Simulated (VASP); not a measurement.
# Settings for GaN: band structure

GaN, Fm-3m (no. 225), 2 atoms in the cell. LDA; PAW potentials Ga_d, N (LDA set). VASP 6.6.1.

Wanted: band energies at the path's corners within 0.1 eV; smallest gap over path and mesh within 0.05 eV.

What the run is for: bands; Accuracy asked: screening; Route: KPOINTS_OPT.

Band energies at the path's corners: counted from the valence top.

POSCAR:
```
GaN
1.0
    0.0000000000      2.1352350000      2.1352350000
    2.1352350000      0.0000000000      2.1352350000
    2.1352350000      2.1352350000      0.0000000000
Ga N
1 1
Direct
    0.0000000000      0.0000000000      0.0000000000
    0.5000000000      0.5000000000      0.5000000000
```

The series start from Plane-wave cutoff (eV): 460; k-point mesh: 7 × 7 × 7; k points a path segment: 12; Electronic threshold (eV): 1e-6; Precision mode (PREC): Accurate; Bands in all (NBANDS): 21. Each series keeps the choices made before it, and each single choice may use up half of a tolerance.

## Plane-wave cutoff (eV)

| Plane-wave cutoff (eV) | Band energies at the path's corners, largest deviation (eV) | Smallest gap over path and mesh (eV) | Time (s) |
|---|---|---|---|
| 320 | 0.06 | 0.205 | 12 |
| 400 | 0.01 | 0.206 | 14 |
| 460 | 0.00 | 0.206 | 16 |
| 520 | 0.00 | 0.206 | 15 |
| 640 (reference) | 0.00 | 0.206 | 31 |

## k-point mesh

| k-point mesh | Band energies at the path's corners, largest deviation (eV) | Smallest gap over path and mesh (eV) | Time (s) |
|---|---|---|---|
| 3 × 3 × 3 | 0.29 | 0.000 | 10 |
| 4 × 4 × 4 | 0.11 | 0.110 | 11 |
| 5 × 5 × 5 | 0.04 | 0.173 | 12 |
| 6 × 6 × 6 | 0.02 | 0.197 | 13 |
| 7 × 7 × 7 | 0.01 | 0.206 | 14 |
| 9 × 9 × 9 | 0.00 | 0.211 | 15 |
| 11 × 11 × 11 (reference) | 0.00 | 0.212 | 18 |

## Electronic threshold (eV)

| Electronic threshold (eV) | Band energies at the path's corners, largest deviation (eV) | Smallest gap over path and mesh (eV) | Time (s) |
|---|---|---|---|
| 0.001 | 0.00 | 0.202 | 10 |
| 0.0001 | 0.00 | 0.202 | 9.6 |
| 1e-5 | 0.00 | 0.200 | 10 |
| 1e-6 | 0.00 | 0.200 | 7.5 |
| 1e-7 (reference) | 0.00 | 0.200 | 11 |

## Precision mode (PREC)

| Precision mode (PREC) | Band energies at the path's corners, largest deviation (eV) | Smallest gap over path and mesh (eV) | Time (s) |
|---|---|---|---|
| SingleN | 0.00 | 0.201 | 4.2 |
| Normal | 0.00 | 0.202 | 4.5 |
| Accurate (reference) | 0.00 | 0.202 | 10 |

## Bands in all (NBANDS)

| Bands in all (NBANDS) | Band energies at the path's corners, largest deviation (eV) | Smallest gap over path and mesh (eV) | Time (s) |
|---|---|---|---|
| 11 | 0.02 | 0.205 | 3.4 |
| 12 | 0.01 | 0.200 | 3.6 |
| 13 | 0.01 | 0.203 | 2.7 |
| 15 | 0.01 | 0.204 | 3.4 |
| 21 | 0.01 | 0.201 | 4.2 |
| 31 (reference) | 0.00 | 0.198 | 6.2 |

## Question

The rows run from the loosest to the tightest. For each series: choose the loosest value from which every tighter one stays within half of the tolerance.

## Answer

- Plane-wave cutoff (eV): 400
- k-point mesh: 6 × 6 × 6
- Electronic threshold (eV): 0.001
- Precision mode (PREC): SingleN
- Bands in all (NBANDS): 11

Also changed on the way, by series that aren't shown: k points a path segment: 5.

## All choices together

| Input | Band energies at the path's corners, largest deviation (eV) | Smallest gap over path and mesh (eV) | Time (s) |
|---|---|---|---|
| the program's defaults (naive) | 0.01 | 0.205 | 5.8 |
| chosen settings | 0.01 | 0.205 | 3.4 |
| reference settings throughout | 0.00 | 0.214 | 223 |

The tolerance is met.

## The input

INCAR:
```
ALGO     = Normal         # electronic algorithm
EDIFF    = 0.001          # SCF threshold, eV
EFERMI   = MIDGAP       
ENCUT    = 400            # plane-wave cutoff, eV
GGA      = CA             # functional
GGA_COMPAT= F            
ISMEAR   = 0              # smearing method
LASPH    = T              # aspherical terms in the spheres
LCHARG   = F              # write CHGCAR
LREAL    = F              # projectors in reciprocal space
LWAVE    = F              # write WAVECAR
NBANDS   = 11             # bands
NELM     = 120            # most SCF steps
PREC     = SingleN        # precision mode
SIGMA    = 0.03           # smearing width, eV
```

KPOINTS:
```
Automatic mesh
0
Gamma
  6 6 6
  0 0 0
```

KPOINTS_OPT:
```
path GXWKGLUWLK,UX
5
line-mode
reciprocal
 0.0000000000  0.0000000000  0.0000000000  G
 0.5000000000  0.0000000000  0.5000000000  X

 0.5000000000  0.0000000000  0.5000000000  X
 0.5000000000  0.2500000000  0.7500000000  W

 0.5000000000  0.2500000000  0.7500000000  W
 0.3750000000  0.3750000000  0.7500000000  K

 0.3750000000  0.3750000000  0.7500000000  K
 0.0000000000  0.0000000000  0.0000000000  G

 0.0000000000  0.0000000000  0.0000000000  G
 0.5000000000  0.5000000000  0.5000000000  L

 0.5000000000  0.5000000000  0.5000000000  L
 0.6250000000  0.2500000000  0.6250000000  U

 0.6250000000  0.2500000000  0.6250000000  U
 0.5000000000  0.2500000000  0.7500000000  W

 0.5000000000  0.2500000000  0.7500000000  W
 0.5000000000  0.5000000000  0.5000000000  L

 0.5000000000  0.5000000000  0.5000000000  L
 0.3750000000  0.3750000000  0.7500000000  K

 0.6250000000  0.2500000000  0.6250000000  U
 0.5000000000  0.0000000000  0.5000000000  X
```

Commands:
```
cat potpaw_LDA.64/Ga_d/POTCAR potpaw_LDA.64/N/POTCAR > POTCAR
mpirun -np 1 vasp_std > vasp.out
```

The naive input happens to agree within the tolerance here, in 5.8 s.

Limits: LDA gaps are mostly well below measured ones.

The chosen input took VASP 6.6.1 3.4 s on 1 core (Intel Xeon Platinum 8488C (Sapphire Rapids)), a shared host.

## An input that fails: fixed density asked without a density file

VASP's message: ERROR: charge density could not be read from file CHGCAR for ICHARG>10.

Changes against the starting input:
```
- NELM = 120
+ NELM = 97
+ ICHARG = 11
```
